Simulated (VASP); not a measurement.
# CsEuCl3 (Pm-3m) in VASP: single point with PBEsol

Aim: the single point of CsEuCl3 with PBEsol.

Program: VASP 6.6.1. These are calculated values, not measurements. Logs are shortened: lines on timing, memory, paths and dates and some standing lists are left out, and cuts for length are marked.

### 1 The cell of the first run

Symmetry: Pm-3m, No. 221, cubic system. The conventional cell has a = 5.633 Å, b = 5.633 Å, c = 5.633 Å, α = 90.00°, β = 90.00°, γ = 90.00°. Within 5.2 Å of Cs (site symmetry m-3m) lie 12 Cl at 3.98 Å and 8 Eu at 4.88 Å. Within 3.7 Å of Eu (site symmetry m-3m) lie 6 Cl at 2.82 Å. Within 3.7 Å of Cl (site symmetry 4/mmm) lie 2 Eu at 2.82 Å.

### 2 Single point, PBEsol, collinear spin, ferromagnetic start

Input file INCAR:

```
ALGO = Normal
EDIFF = 1E-6
ENCUT = 600
GGA = PS
GGA_COMPAT = False
ISIF = 2
ISMEAR = -1
ISPIN = 2
LASPH = True
LCHARG = False
LMAXMIX = 6
LORBIT = 11
LREAL = False
LWAVE = False
MAGMOM = 0 4.9 0 0 0
NBANDS = 36
NELM = 200
PREC = Accurate
SIGMA = 0.1
```

Input file KPOINTS:

```
k-points
0
Gamma
  4 4 4
```

Input file POSCAR:

```
CsEuCl3
1.0
    5.6331400200      0.0000000000      0.0000000000
    0.0000000000      5.6331400200      0.0000000000
    0.0000000000      0.0000000000      5.6331400200
Cs Eu Cl
1 1 3
Direct
    0.0000000000      0.0000000000      0.0000000000
    0.5000000000      0.5000000000      0.5000000000
    0.5000000000      0.5000000000      0.0000000000
    0.0000000000      0.5000000000      0.5000000000
    0.5000000000      0.0000000000      0.5000000000
```

Potentials or basis: VASP PAW PBE potentials, release 64 (Cs_sv, Eu, Cl).

Launch:

```
> cat potpaw_PBE.64/Cs_sv/POTCAR potpaw_PBE.64/Eu/POTCAR potpaw_PBE.64/Cl/POTCAR > POTCAR
> mpirun -np 1 vasp_std > vasp.out
```

OUTCAR:

```text
EDIFF = 1E-6
   ENCUT = 600
   GGA = PS
   ISIF = 2
   ISMEAR = -1
   ISPIN = 2
   LASPH = True
   LORBIT = 11
   LREAL = False
   NELM = 200
   PREC = Accurate

 ion  position               nearest neighbor table
   1  0.000  0.000  0.000-
   2  0.500  0.500  0.500-   3 2.82   4 2.82   5 2.82   3 2.82   5 2.82   4 2.82
   3  0.500  0.500  0.000-   2 2.82   2 2.82
   4  0.000  0.500  0.500-   2 2.82   2 2.82
   5  0.500  0.000  0.500-   2 2.82   2 2.82

  LATTYP: Found a simple cubic cell.
 ALAT       =     5.6331400200

  Lattice vectors:

 A1 = (   5.6331400200,   0.0000000000,   0.0000000000)
 A2 = (   0.0000000000,   5.6331400200,   0.0000000000)
 A3 = (   0.0000000000,   0.0000000000,   5.6331400200)

Analysis of symmetry for initial positions (statically):
=====================================================================
 Subroutine PRICEL returns:
 Original cell was already a primitive cell.

 Routine SETGRP: Setting up the symmetry group for a
 simple cubic supercell.

 Subroutine GETGRP returns: Found 48 space group operations
 (whereof 48 operations were pure point group operations)
 out of a pool of 48 trial point group operations.

The static configuration has the point symmetry O_h .

Analysis of symmetry for dynamics (positions and initial velocities):
=====================================================================
 Subroutine PRICEL returns:
 Original cell was already a primitive cell.

 Routine SETGRP: Setting up the symmetry group for a
 simple cubic supercell.

 Subroutine GETGRP returns: Found 48 space group operations
 (whereof 48 operations were pure point group operations)
 out of a pool of 48 trial point group operations.

The dynamic configuration has the point symmetry O_h .

Analysis of structural, dynamic, and magnetic symmetry:
=====================================================================
 Subroutine PRICEL returns:
 Original cell was already a primitive cell.

 Routine SETGRP: Setting up the symmetry group for a
 simple cubic supercell.

 Subroutine GETGRP returns: Found 48 space group operations
 (whereof 48 operations were pure point group operations)
 out of a pool of 48 trial point group operations.

The overall configuration has the point symmetry O_h .

 Subroutine INISYM returns: Found 48 space group operations
 (whereof 48 operations are pure point group operations),
 and found     1 'primitive' translations

----------------------------------------------------------------------------------------

                                     Primitive cell

  volume of cell :     178.7523

  direct lattice vectors                    reciprocal lattice vectors
     5.633140020  0.000000000  0.000000000     0.177520885  0.000000000  0.000000000
     0.000000000  5.633140020  0.000000000     0.000000000  0.177520885  0.000000000
     0.000000000  0.000000000  5.633140020     0.000000000  0.000000000  0.177520885

  length of vectors
     5.633140020  5.633140020  5.633140020     0.177520885  0.177520885  0.177520885

  position of ions in fractional coordinates (direct lattice)
     0.000000000  0.000000000  0.000000000
     0.500000000  0.500000000  0.500000000
     0.500000000  0.500000000  0.000000000
     0.000000000  0.500000000  0.500000000
     0.500000000  0.000000000  0.500000000

  ion indices of the primitive-cell ions
   primitive index   ion index
                 1           1
                 2           2
                 3           3
                 4           4
                 5           5

----------------------------------------------------------------------------------------

 KPOINTS: k-points

Automatic generation of k-mesh.
 Grid dimensions read from file:
 generate k-points for:    4    4    4

 Generating k-lattice:

  Cartesian coordinates                     Fractional coordinates (reciprocal lattice)
     0.044380221  0.000000000  0.000000000     0.250000000  0.000000000  0.000000000
     0.000000000  0.044380221  0.000000000     0.000000000  0.250000000  0.000000000
     0.000000000  0.000000000  0.044380221     0.000000000  0.000000000  0.250000000

  Length of vectors
     0.044380221  0.044380221  0.044380221

  Shift w.r.t. Gamma in fractional coordinates (k-lattice)
     0.000000000  0.000000000  0.000000000

 Subroutine IBZKPT returns following result:
 ===========================================

 Found     10 irreducible k-points:

 Following reciprocal coordinates:
            Coordinates               Weight
  0.000000  0.000000  0.000000      1.000000
  0.250000  0.000000  0.000000      6.000000
  0.500000  0.000000  0.000000      3.000000
  0.250000  0.250000  0.000000     12.000000
  0.500000  0.250000  0.000000     12.000000
  0.500000  0.500000  0.000000      3.000000
  0.250000  0.250000  0.250000      8.000000
  0.500000  0.250000  0.250000     12.000000
  0.500000  0.500000  0.250000      6.000000
  0.500000  0.500000  0.500000      1.000000
   k-points           NKPTS =     10   k-points in BZ     NKDIM =     10   number of bands    NBANDS=     36
   number of dos      NEDOS =    301   number of ions     NIONS =      5
   total plane-waves  NPLWV = 110592
   dimension x,y,z NGX =    48 NGY =   48 NGZ =   48
   dimension x,y,z NGXF=    96 NGYF=   96 NGZF=   96
   ions per type =               1   1   3
   NGX,Y,Z   is equivalent  to a cutoff of  14.17, 14.17, 14.17 a.u.
   NGXF,Y,Z  is equivalent  to a cutoff of  28.33, 28.33, 28.33 a.u.
 SYSTEM =  unknown system
   PREC   = accura    normal or accurate (medium, high low for compatibility)
   ISTART =      0    job   : 0-new  1-cont  2-samecut
   ICHARG =      2    charge: 1-file 2-atom 10-const
   ISPIN  =      2    spin polarized calculation?
   LNONCOLLINEAR =      F non collinear calculations
   LSORBIT =      F    spin-orbit coupling
   LASPH  =      T    aspherical Exc in radial PAW
   ENCUT  =  600.0 eV  44.10 Ry    6.64 a.u.  11.25 11.25 11.25*2*pi/ulx,y,z
   NELM   =    200;   NELMIN=  2; NELMDL= -5     # of ELM steps
   EDIFF  = 0.1E-05   stopping-criterion for ELM
   LREAL  =      F    real-space projection
   EDIFFG = 0.1E-04   stopping-criterion for IOM
   NSW    =      0    number of steps for IOM
   IBRION =     -1    ionic relax: 0-MD 1-quasi-New 2-CG
   NFREE  =      0    steps in history (QN), initial steepest desc. (CG)
   ISIF   =      2    stress and relaxation
   ISYM   =      2    0-nonsym 1-usesym 2-fastsym
   POTIM  = 0.5000    time-step for ionic-motion
   TEBEG  =    0.0;   TEEND  =   0.0 temperature during run
   PSTRESS=    0.0 pullay stress
   NELECT =      47.0000    total number of electrons
   NUPDOWN=      -1.0000    fix difference up-down
   EMIN   =  10.00;   EMAX   =-10.00  energy-range for DOS
   EFERMI =   0.00;   METHOD = LEGACY
   ISMEAR =    -1;   SIGMA  =   0.10  broadening in eV -4-tet -1-fermi 0-gaus
   EFERMI_NEDOS =   21; number of points for ismear=-14 and -15
   IALGO  =     38    algorithm
   IMIX   =      4    mixing-type and parameters
     AMIX     =   0.40;   BMIX     =  1.00
     AMIX_MAG =   1.60;   BMIX_MAG =  1.00
  volume/ion in A,a.u.               =      35.75       241.26
  Fermi-wavevector in a.u.,A,eV,Ry     =   1.048794  1.981933 14.965988  1.099969
  Thomas-Fermi vector in A             =   2.183730
   LORBIT       =     11    0 simple, 1 ext, 2 COOP (PROOUT), +10 PAW based schemes
   GGA     = PS    functional components
   LHFCALC =     F    Hartree Fock is set to
   AEXX    =    0.0000 exact exchange contribution
   IVDW    =     0    specifies the selected vdW correction
   LEPSILON=     F    determine dielectric tensor
   LRPA    =     F    only Hartree local field effects (RPA)
 spin polarized calculation
  energy-cutoff  :      600.00
  volume of cell :      178.75
 maximum number of plane-waves:      6031
 NGX is ok and might be reduce to    48
   NGX = 23   NGY = 23   NGZ = 23

 number of electron      46.9999994 magnetization       6.9901178

 Free energy of the ion-electron system (eV)
  ---------------------------------------------------
  ext. energy  EPLUGINS =         0.00000000
  ---------------------------------------------------
  free energy    TOTEN  =       -29.71894164 eV

  energy without entropy =      -29.70376336  energy(sigma->0) =      -29.71135250

 E-fermi :   3.5761     XC(G=0):  -7.9439

 val. band max:        3.5534524156   @ k =   0.0000   0.0000   0.0000
 cond. band min:       3.6560422160   @ k =   0.0000   0.0000   0.0000
 fundamental gap:      0.1025898004
 Fermi energy:         3.5761470345

 spin component 1

 k-point     1 :       0.0000    0.0000    0.0000
  band No.  band energies     occupation
      1     -38.6266      1.00000
      2     -20.5082      1.00000
      3     -17.6056      1.00000
      4     -17.6056      1.00000
      5     -17.6056      1.00000
      6     -13.8982      1.00000
[... 369 lines left out ...]
     34       6.3581      0.00000
     35       7.5678      0.00000
 Fermi energy:         3.5761470345

 spin component 2

 k-point     1 :       0.0000    0.0000    0.0000
  band No.  band energies     occupation
      1     -35.5313      1.00000
      2     -20.5070      1.00000
      3     -15.3954      1.00000
      4     -15.3954      1.00000
      5     -15.3954      1.00000
      6     -13.8917      1.00000
[... 369 lines left out ...]
     34       7.6725      0.00000
     35       7.6725      0.00000
 [bands above 35 left out]

------------------------ aborting loop because EDIFF is reached ----------------------------------------

  FORCE on cell =-STRESS in cart. coord.  units (eV):
  Direction    XX          YY          ZZ          XY          YZ          ZX
  --------------------------------------------------------------------------------------
  -------------------------------------------------------------------------------------
  Total       -1.1412255     -1.1412255     -1.1412255      0.0000000     -0.0000000      0.0000000
  in kB      -10.2289350    -10.2289350    -10.2289350      0.0000000     -0.0000000      0.0000000
  external PRESSURE =     -10.2289350 kB  Pullay stress =       0.0000000 kB

 VOLUME and BASIS-vectors are now :
 -----------------------------------------------------------------------------
  energy-cutoff  :      600.00
  volume of cell :      178.75
      direct lattice vectors                 reciprocal lattice vectors
     5.633140020  0.000000000  0.000000000     0.177520885  0.000000000  0.000000000
     0.000000000  5.633140020  0.000000000     0.000000000  0.177520885  0.000000000
     0.000000000  0.000000000  5.633140020     0.000000000  0.000000000  0.177520885

 POSITION                                       TOTAL-FORCE (eV/Angst)
 -----------------------------------------------------------------------------------
      0.00000      0.00000      0.00000         0.000000      0.000000      0.000000
      2.81657      2.81657      2.81657         0.000000      0.000000      0.000000
      2.81657      2.81657      0.00000         0.000000      0.000000      0.000000
      0.00000      2.81657      2.81657         0.000000      0.000000      0.000000
      2.81657      0.00000      2.81657         0.000000      0.000000      0.000000
 -----------------------------------------------------------------------------------
    total drift:                                0.000000     -0.000000     -0.000000

  FREE ENERGIE OF THE ION-ELECTRON SYSTEM (eV)
  ---------------------------------------------------
  free  energy   TOTEN  =       -29.7189416394 eV

  energy  without entropy=      -29.7037633647  energy(sigma->0) =      -29.71135250

 total charge

# of ion       s       p       d       f       tot
--------------------------------------------------
    1        1.840   4.698   0.012   0.000   6.550
    2        2.022   5.750   0.244   6.783  14.799
    3        1.581   3.535   0.000   0.000   5.115
    4        1.581   3.535   0.000   0.000   5.115
    5        1.581   3.535   0.000   0.000   5.115
--------------------------------------------------
tot          8.604  21.052   0.257   6.783  36.695

 magnetization (x)

# of ion       s       p       d       f       tot
--------------------------------------------------
    1        0.000   0.000   0.001   0.000   0.001
    2       -0.013  -0.104   0.039   6.743   6.665
    3       -0.001  -0.016   0.000   0.000  -0.018
    4       -0.001  -0.016   0.000   0.000  -0.018
    5       -0.001  -0.016   0.000   0.000  -0.018
--------------------------------------------------
tot         -0.017  -0.153   0.040   6.743   6.614
```

Run time: 2.5 min. Hardware: 1 thread of Intel Xeon 6975P-C (Granite Rapids), shared host; peak memory 0.48 GiB.

What came out:

| Property | Result |
| --- | --- |
| Free energy | -29.7189 eV |
| Pressure | -1.0 GPa |
| Band gap on the k mesh | 0.46 eV |
| Net moment | 6.99 μB per cell |
| Site moments | Cs +0.00; Eu +6.67; Cl -0.02 μB |
| Valence electrons inside the program's atomic spheres | Cs 6.55; Eu 14.80; Cl 5.12 |

Caveat: the PAW data sets were made with another functional, which shifts forces and pressure a little; spin-orbit coupling is left out, which moves the levels of the heavy elements; a cell with one magnetic atom can't hold antiferromagnetic order, which such compounds often take; semilocal functionals describe open f shells poorly, which spoils levels, moments and volumes. The state reached can hang on the start; a lower one may exist.

The gap in the log of VASP goes by the Fermi energy; the results here count the filled bands.